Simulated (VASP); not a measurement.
Input of a VASP 6.6.1 run:

INCAR

```
ALGO = Fast
EDIFF = 1E-6
ENCUT = 520
GGA = PE
ISIF = 2
ISMEAR = 0
LASPH = True
LCHARG = False
LREAL = False
LWAVE = False
NBANDS = 26
NELM = 100
PREC = Accurate
SIGMA = 0.1
```

The input KPOINTS:

```
k-points
0
Gamma
  10 10 10
```

File POSCAR:

```
SbPd3
1.0
    0.0000000000      3.1758008212      3.2283081784
    3.1922492938      0.0638775634      3.1644306150
    3.1922492938      3.1119232578      0.0638775634
Sb Pd
1 3
Direct
    0.4805589522      0.4691925667      0.5308074333
    0.7591928374      0.7620260324      0.7315431284
    0.2527619983      0.2684568716      0.2379739676
    0.0074862121      0.0003245293     -0.0003245293
```

Potentials or basis: VASP PAW PBE potentials, release 64 (Sb, Pd).

Run with:

```bash
$ cat potpaw_PBE.64/Sb/POTCAR potpaw_PBE.64/Pd/POTCAR > POTCAR
$ mpirun -np 1 vasp_std > vasp.out
```

What does it give for the pressure?

13.1 GPa.

Estimate the band gap on the k mesh.

none (metal or under the smearing width).

Estimate the largest force.

1.787 eV/Å.

Stress tensor (GPa, compression positive):
```
14.08  0.00  0.00
 0.00 13.13 -5.00
 0.00 -5.00 12.02
```

Caveat: forces of over 1 eV/Å show positions far from the minimum, so gaps and moduli don't describe the material at rest. Spin-orbit coupling is left out, which matters for the levels of Sb.

The PBE single point behind this (4 atoms in its input) took 3.9 min on one MPI rank of Intel Xeon 6975P-C (Granite Rapids). The host was shared with other jobs, which can slow a run.
